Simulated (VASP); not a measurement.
# FeCO3 (R-3c) in VASP: a series of runs

Aim: see how the results for FeCO3 move with the level of theory and the settings. Levels: r2SCAN, r2SCAN+U. Tasks: single point.

Everything below comes from runs of VASP 6.6.1. Logs are shortened: lines on timing, memory, paths and dates and some standing lists are left out, and cuts for length are marked.

**1. The cell of the first run**

Symmetry: R-3c, No. 167, trigonal system. The conventional cell has a = 4.689 Å, b = 4.689 Å, c = 15.373 Å, α = 90.00°, β = 90.00°, γ = 120.00°. Within 2.8 Å of Fe (site symmetry -3) lie 6 O at 2.14 Å. C (site symmetry 32) has 3 O at 1.29 Å within 1.7 Å. Within 1.7 Å of O (site symmetry 2) lie 1 C at 1.29 Å.

**2. Single point, r2SCAN**

POSCAR

```
FeCO3
1.0
    2.3443500000      1.3535111000      5.1243333300
   -2.3443500000      1.3535111000      5.1243333300
    0.0000000000     -2.7070222100      5.1243333300
Fe C O
2 2 6
Direct
    0.0000000000      0.0000000000      0.0000000000
    0.5000000000      0.5000000000      0.5000000000
    0.2500000000      0.2500000000      0.2500000000
    0.7500000000      0.7500000000      0.7500000000
    0.5243000000      0.9757000000      0.2500000000
    0.2500000000      0.5243000000      0.9757000000
    0.9757000000      0.2500000000      0.5243000000
    0.4757000000      0.0243000000      0.7500000000
    0.7500000000      0.4757000000      0.0243000000
    0.0243000000      0.7500000000      0.4757000000
```

INCAR.step1

```
SYSTEM = FeCO3
ALGO = Normal
EDIFF = 1E-4
ENCUT = 520
GGA = PE
ISMEAR = -1
LASPH = .True.
LCHARG = .False.
LREAL = .False.
LWAVE = .True.
NBANDS = 41
NELM = 80
PREC = Accurate
SIGMA = 0.05
```

INCAR.step2

```
SYSTEM = FeCO3
ALGO = Normal
EDIFF = 1E-7
ENCUT = 520
ISIF = 2
ISMEAR = -1
ISTART = 1
LASPH = .True.
LCHARG = .False.
LMIXTAU = .True.
LREAL = .False.
LWAVE = .False.
METAGGA = R2SCAN
NBANDS = 41
NELM = 80
PREC = Accurate
SIGMA = 0.05
```

KPOINTS

```
k-points
0
Gamma
  6 6 6
  0 0 0
```

Potentials or basis: VASP PAW PBE potentials, release 64 (Fe, C, O).

Run with:

```sh
cat potpaw_PBE.64/Fe/POTCAR potpaw_PBE.64/C/POTCAR potpaw_PBE.64/O/POTCAR > POTCAR
cp INCAR.step1 INCAR
mpirun -np 1 vasp_std > vasp.out
cp INCAR.step2 INCAR
mpirun -np 1 vasp_std > vasp.out
```

OUTCAR:

```text
SYSTEM = FeCO3
   EDIFF = 1E-7
   ENCUT = 520
   ISIF = 2
   ISMEAR = -1
   ISTART = 1
   LASPH = .True.
   LREAL = .False.
   METAGGA = R2SCAN
   NELM = 80
   PREC = Accurate

 ion  position               nearest neighbor table
   1  0.000  0.000  0.000-   5 2.14   8 2.14   6 2.14   9 2.14   7 2.14  10 2.14
   2  0.500  0.500  0.500-   5 2.14   8 2.14   7 2.14  10 2.14   9 2.14   6 2.14
   3  0.250  0.250  0.250-   6 1.29   7 1.29   5 1.29
   4  0.750  0.750  0.750-   9 1.29  10 1.29   8 1.29
   5  0.524  0.976  0.250-   3 1.29   2 2.14   1 2.14
   6  0.250  0.524  0.976-   3 1.29   1 2.14   2 2.14
   7  0.976  0.250  0.524-   3 1.29   2 2.14   1 2.14
   8  0.476  0.024  0.750-   4 1.29   2 2.14   1 2.14
   9  0.750  0.476  0.024-   4 1.29   1 2.14   2 2.14
  10  0.024  0.750  0.476-   4 1.29   2 2.14   1 2.14

  LATTYP: Found a trigonal (rhomboedric) cell.
 ALAT       =     5.7954086394
 COS(alpha) =     0.6727295692

  Lattice vectors:

 A1 = (   2.3443500000,   1.3535111000,   5.1243333300)
 A2 = (  -2.3443500000,   1.3535111000,   5.1243333300)
 A3 = (   0.0000000000,  -2.7070222100,   5.1243333300)

Analysis of symmetry for initial positions (statically):
=====================================================================
 Subroutine PRICEL returns:
 Original cell was already a primitive cell.

 Routine SETGRP: Setting up the symmetry group for a
 trigonal (rhombohedral) supercell.

 Subroutine GETGRP returns: Found 12 space group operations
 (whereof  6 operations were pure point group operations)
 out of a pool of 12 trial point group operations.

The static configuration has the point symmetry S_6 .
 The point group associated with its full space group is D_3d.

Analysis of symmetry for dynamics (positions and initial velocities):
=====================================================================
 Subroutine PRICEL returns:
 Original cell was already a primitive cell.

 Routine SETGRP: Setting up the symmetry group for a
 trigonal (rhombohedral) supercell.

 Subroutine GETGRP returns: Found 12 space group operations
 (whereof  6 operations were pure point group operations)
 out of a pool of 12 trial point group operations.

The dynamic configuration has the point symmetry S_6 .
 The point group associated with its full space group is D_3d.

 Subroutine INISYM returns: Found 12 space group operations
 (whereof  6 operations are pure point group operations),
 and found     1 'primitive' translations

----------------------------------------------------------------------------------------

                                     Primitive cell

  volume of cell :      97.5602

  direct lattice vectors                    reciprocal lattice vectors
     2.344350000  1.353511100  5.124333330     0.213278734  0.123136534  0.065049112
    -2.344350000  1.353511100  5.124333330    -0.213278734  0.123136534  0.065049112
     0.000000000 -2.707022210  5.124333330     0.000000000 -0.246273069  0.065049112

  length of vectors
     5.795408639  5.795408639  5.795408642     0.254719083  0.254719083  0.254719083

  position of ions in fractional coordinates (direct lattice)
     0.000000000  0.000000000  0.000000000
     0.500000000  0.500000000  0.500000000
     0.250000000  0.250000000  0.250000000
     0.750000000  0.750000000  0.750000000
     0.524300000  0.975700000  0.250000000
     0.250000000  0.524300000  0.975700000
     0.975700000  0.250000000  0.524300000
     0.475700000  0.024300000  0.750000000
     0.750000000  0.475700000  0.024300000
     0.024300000  0.750000000  0.475700000

  ion indices of the primitive-cell ions
   primitive index   ion index
                 1           1
                 2           2
                 3           3
                 4           4
                 5           5
                 6           6
                 7           7
                 8           8
                 9           9
                10          10

----------------------------------------------------------------------------------------

 KPOINTS: k-points

Automatic generation of k-mesh.
 Grid dimensions read from file:
 generate k-points for:    6    6    6

 Generating k-lattice:

  Cartesian coordinates                     Fractional coordinates (reciprocal lattice)
     0.035546456  0.020522756  0.010841519     0.166666667  0.000000000  0.000000000
    -0.035546456  0.020522756  0.010841519     0.000000000  0.166666667  0.000000000
     0.000000000 -0.041045511  0.010841519     0.000000000  0.000000000  0.166666667

  Length of vectors
     0.042453181  0.042453181  0.042453181

  Shift w.r.t. Gamma in fractional coordinates (k-lattice)
     0.000000000  0.000000000  0.000000000

 Subroutine IBZKPT returns following result:
 ===========================================

 Found     32 irreducible k-points:

 Following reciprocal coordinates:
            Coordinates               Weight
  0.000000  0.000000  0.000000      1.000000
  0.166667  0.000000  0.000000      6.000000
  0.333333 -0.000000  0.000000      6.000000
  0.500000  0.000000  0.000000      3.000000
  0.166667  0.166667  0.000000      6.000000
  0.333333  0.166667 -0.000000     12.000000
[... 16 lines left out ...]
  0.500000  0.500000  0.166667      6.000000
 -0.333333  0.500000  0.166667     12.000000
 [... further k-points ...]
   k-points           NKPTS =     32   k-points in BZ     NKDIM =     32   number of bands    NBANDS=     41
   number of dos      NEDOS =    301   number of ions     NIONS =     10
   total plane-waves  NPLWV = 110592
   dimension x,y,z NGX =    48 NGY =   48 NGZ =   48
   dimension x,y,z NGXF=    96 NGYF=   96 NGZF=   96
   ions per type =               2   2   6
   NGX,Y,Z   is equivalent  to a cutoff of  13.77, 13.77, 13.77 a.u.
   NGXF,Y,Z  is equivalent  to a cutoff of  27.54, 27.54, 27.54 a.u.
 SYSTEM =  FeCO3
   PREC   = accura    normal or accurate (medium, high low for compatibility)
   ISTART =      1    job   : 0-new  1-cont  2-samecut
   ICHARG =      0    charge: 1-file 2-atom 10-const
   ISPIN  =      1    spin polarized calculation?
   LNONCOLLINEAR =      F non collinear calculations
   LSORBIT =      F    spin-orbit coupling
   LASPH  =      T    aspherical Exc in radial PAW
   ENCUT  =  520.0 eV  38.22 Ry    6.18 a.u.  10.78 10.78 10.78*2*pi/ulx,y,z
   NELM   =     80;   NELMIN=  2; NELMDL=  0     # of ELM steps
   EDIFF  = 0.1E-06   stopping-criterion for ELM
   LREAL  =      F    real-space projection
   EDIFFG = 0.1E-05   stopping-criterion for IOM
   NSW    =      0    number of steps for IOM
   IBRION =     -1    ionic relax: 0-MD 1-quasi-New 2-CG
   NFREE  =      0    steps in history (QN), initial steepest desc. (CG)
   ISIF   =      2    stress and relaxation
   ISYM   =      2    0-nonsym 1-usesym 2-fastsym
   POTIM  = 0.5000    time-step for ionic-motion
   TEBEG  =    0.0;   TEEND  =   0.0 temperature during run
   PSTRESS=    0.0 pullay stress
   NELECT =      60.0000    total number of electrons
   NUPDOWN=      -1.0000    fix difference up-down
   EMIN   =  10.00;   EMAX   =-10.00  energy-range for DOS
   EFERMI =   0.00;   METHOD = LEGACY
   ISMEAR =    -1;   SIGMA  =   0.05  broadening in eV -4-tet -1-fermi 0-gaus
   EFERMI_NEDOS =   21; number of points for ismear=-14 and -15
   IALGO  =     38    algorithm
   IMIX   =      4    mixing-type and parameters
     AMIX     =   0.40;   BMIX     =  1.00
     AMIX_MAG =   1.60;   BMIX_MAG =  1.00
  volume/ion in A,a.u.               =       9.76        65.84
  Fermi-wavevector in a.u.,A,eV,Ry     =   1.392198  2.630872 26.371013  1.938215
  Thomas-Fermi vector in A             =   2.515964
   LORBIT       =      0    0 simple, 1 ext, 2 COOP (PROOUT), +10 PAW based schemes
   METAGGA = R2SCAN    functional components
   LHFCALC =     F    Hartree Fock is set to
   AEXX    =    0.0000 exact exchange contribution
   IVDW    =     0    specifies the selected vdW correction
   LEPSILON=     F    determine dielectric tensor
   LRPA    =     F    only Hartree local field effects (RPA)
 non-spin polarized calculation
  energy-cutoff  :      520.00
  volume of cell :       97.56
 maximum number of plane-waves:      2640
 NGX is ok and might be reduce to    48
   NGX = 21   NGY = 21   NGZ = 21

 number of electron      59.9999996 magnetization

 Free energy of the ion-electron system (eV)
  ---------------------------------------------------
  ext. energy  EPLUGINS =         0.00000000
  ---------------------------------------------------
  free energy    TOTEN  =       -95.45290721 eV

  energy without entropy =      -95.45290711  energy(sigma->0) =      -95.45290716

 E-fermi :   4.0817     XC(G=0): -11.5643

 val. band max:        3.2554744898   @ k =   0.5000   0.5000   0.0000
 cond. band min:       4.8780047999   @ k =   0.5000   0.5000   0.0000
 fundamental gap:      1.6225303101
 Fermi energy:         4.0816944798

 k-point     1 :       0.0000    0.0000    0.0000
  band No.  band energies     occupation
      1     -22.1371      2.00000
      2     -21.7008      2.00000
      3     -18.6316      2.00000
      4     -18.6316      2.00000
      5     -18.4560      2.00000
      6     -18.4560      2.00000
[... 33 lines left out ...]
     40      14.4837      0.00000
     41      14.6189      0.00000

 k-point     2 :       0.1667    0.0000    0.0000
  band No.  band energies     occupation
      1     -22.0840      2.00000
      2     -21.7085      2.00000
      3     -18.6530      2.00000
      4     -18.6306      2.00000
      5     -18.5178      2.00000
      6     -18.4839      2.00000
[... 957 lines left out ...]
     40      13.0466      0.00000
     41      13.0831      0.00000

 k-point    24 :      -0.3333    0.5000    0.1667
  band No.  band energies     occupation
      1     -21.8461      2.00000
      2     -21.7906      2.00000
      3     -18.7931      2.00000
      4     -18.7183      2.00000
      5     -18.5979      2.00000
      6     -18.5325      2.00000
[... 33 lines left out ...]
     40      12.0483      0.00000
     41      13.5542      0.00000

 [... further k-points ...]

------------------------ aborting loop because EDIFF is reached ----------------------------------------

  FORCE on cell =-STRESS in cart. coord.  units (eV):
  Direction    XX          YY          ZZ          XY          YZ          ZX
  --------------------------------------------------------------------------------------
  -------------------------------------------------------------------------------------
  Total       -7.3272789     -7.3272789    -11.1394005     -0.0000000      0.0000000      0.0000000
  in kB     -120.3317990   -120.3317989   -182.9361370     -0.0000000      0.0000001      0.0000000
  external PRESSURE =    -141.1999116 kB  Pullay stress =       0.0000000 kB

 VOLUME and BASIS-vectors are now :
 -----------------------------------------------------------------------------
  energy-cutoff  :      520.00
  volume of cell :       97.56
      direct lattice vectors                 reciprocal lattice vectors
     2.344350000  1.353511100  5.124333330     0.213278734  0.123136534  0.065049112
    -2.344350000  1.353511100  5.124333330    -0.213278734  0.123136534  0.065049112
     0.000000000 -2.707022210  5.124333330     0.000000000 -0.246273069  0.065049112

 POSITION                                       TOTAL-FORCE (eV/Angst)
 -----------------------------------------------------------------------------------
      0.00000      0.00000      0.00000        -0.000000      0.000000     -0.000000
      0.00000     -0.00000      7.68650        -0.000000     -0.000000     -0.000000
      0.00000     -0.00000      3.84325         0.000000     -0.000000     -0.000000
      0.00000     -0.00000     11.52975        -0.000000     -0.000000     -0.000000
     -1.05824      1.35351      8.96758         1.159907      0.000000      0.000000
     -0.64306     -1.59322      8.96758        -0.579953      1.004509     -0.000000
      1.70129      0.23971      8.96758        -0.579953     -1.004509     -0.000000
      1.05824     -1.35351      6.40542        -1.159907      0.000000      0.000000
      0.64306      1.59322      6.40542         0.579953     -1.004509     -0.000000
     -1.70129     -0.23971      6.40542         0.579953      1.004509     -0.000000
 -----------------------------------------------------------------------------------
    total drift:                               -0.000000      0.000000     -0.000000

  FREE ENERGIE OF THE ION-ELECTRON SYSTEM (eV)
  ---------------------------------------------------
  free  energy   TOTEN  =       -95.4529072072 eV

  energy  without entropy=      -95.4529071078  energy(sigma->0) =      -95.45290716
```

Run time: 13 min. Hardware: 1 thread of Intel Xeon Platinum 8488C (Sapphire Rapids), shared host; peak memory 0.42 GiB.

What came out:

- Free energy: -95.4529 eV
- Pressure: -14.1 GPa
- Largest force: 1.160 eV/Å
- Band gap on the k mesh: 1.62 eV

Forces in eV/Å, atoms in the order of the input:
```
Fe   0.000  0.000  0.000
Fe   0.000  0.000  0.000
C    0.000  0.000  0.000
C    0.000  0.000  0.000
O    1.160  0.000  0.000
O   -0.580  1.005  0.000
O   -0.580 -1.005  0.000
O   -1.160  0.000  0.000
O    0.580 -1.005  0.000
O    0.580  1.005  0.000
```

Caveat: the stress differs along the axes, from -18 to -12 GPa; the PAW data sets were made with another functional, which shifts forces and pressure a little; the run has no spin polarisation. Spin polarisation is off, so any magnetic state and its effect on volume and gap are missing.

**3. Single point, r2SCAN+U**

POSCAR is that of step 2.

INCAR.step1

```
  ALGO = Normal
  EDIFF = 1E-4
  ENCUT = 520
  GGA = PE
  ISMEAR = -1
  LASPH = T
  LCHARG = F
  LDAU = T
  LDAUJ = 0 0 0
  LDAUL = 2 -1 -1
  LDAUTYPE = 2
  LDAUU = 3.1 0 0
  LMAXMIX = 4
  LREAL = F
  LWAVE = T
  NBANDS = 41
  NELM = 150
  PREC = Accurate
  SIGMA = 0.05
```

INCAR.step2

```
  ALGO = Normal
  EDIFF = 1E-6
  ENCUT = 520
  ISIF = 2
  ISMEAR = -1
  ISTART = 1
  LASPH = T
  LCHARG = F
  LDAU = T
  LDAUJ = 0 0 0
  LDAUL = 2 -1 -1
  LDAUPRINT = 1
  LDAUTYPE = 2
  LDAUU = 3.1 0 0
  LMAXMIX = 4
  LMIXTAU = T
  LREAL = F
  LWAVE = F
  METAGGA = R2SCAN
  NBANDS = 41
  NELM = 150
  PREC = Accurate
  SIGMA = 0.05
```

KPOINTS

```
k-points
0
Gamma
  6 6 6
```

Potentials or basis: VASP PAW PBE potentials, release 64 (Fe, C, O).

Run with:

```sh
cat potpaw_PBE.64/Fe/POTCAR potpaw_PBE.64/C/POTCAR potpaw_PBE.64/O/POTCAR > POTCAR
cp INCAR.step1 INCAR
mpirun -np 1 vasp_std > vasp.out
cp INCAR.step2 INCAR
mpirun -np 1 vasp_std > vasp.out
```

Run time: 12 min. Hardware: 1 thread of Intel Xeon Platinum 8488C (Sapphire Rapids), shared host; peak memory 0.42 GiB.

The run converged. Its results:

* Free energy: -93.1117 eV
* Pressure: -10.9 GPa
* Largest force: 0.914 eV/Å
* Band gap on the k mesh: 3.74 eV (least direct gap 3.77 eV)

Forces on the atoms (eV/Å):
```
Fe   0.000  0.000  0.000
Fe   0.000  0.000  0.000
C    0.000  0.000  0.000
C    0.000  0.000  0.000
O    0.914  0.000  0.000
O   -0.457  0.792  0.000
O   -0.457 -0.792  0.000
O   -0.914  0.000  0.000
O    0.457 -0.792  0.000
O    0.457  0.792  0.000
```

Stress tensor (GPa, compression positive):
```
 -9.07   0.00   0.00
  0.00  -9.07   0.00
  0.00   0.00 -14.66
```

Levels at points of the mesh, in eV from the valence-band top:
| k point | band 27 | band 28 | band 29 | band 30 | band 31 | band 32 | band 33 | band 34 |
| --- | --- | --- | --- | --- | --- | --- | --- | --- |
| (0.00, 0.00, 0.00) | -0.52 | -0.28 | -0.28 | -0.14 | 4.02 | 4.02 | 4.61 | 4.61 |
| (0.50, 0.00, 0.00) | -0.39 | -0.39 | -0.18 | -0.18 | 3.91 | 3.91 | 4.29 | 4.29 |
| (0.50, 0.50, 0.00) | -0.59 | -0.31 | -0.05 | 0.00 | 3.84 | 3.90 | 4.24 | 4.31 |
| (0.50, 0.50, 0.50) | -0.35 | -0.35 | -0.33 | -0.33 | 4.29 | 4.29 | 4.29 | 4.29 |

Eigenvalues of the final occupation matrices:
| site | spin | trace | eigenvalues |
| --- | --- | --- | --- |
| site 1 d | 1 | 3.09 | 0.11 0.11 0.95 0.95 0.96 |
| site 1 d | 2 | 3.09 | 0.11 0.11 0.95 0.95 0.96 |
| site 2 d | 1 | 3.09 | 0.11 0.11 0.95 0.95 0.96 |
| site 2 d | 2 | 3.09 | 0.11 0.11 0.95 0.95 0.96 |

Caveat: the stress differs along the axes, from -15 to -9 GPa; the PAW data sets were made with another functional, which shifts forces and pressure a little; the run has no spin polarisation. Spin polarisation is off, so any magnetic state and its effect on volume and gap are missing.
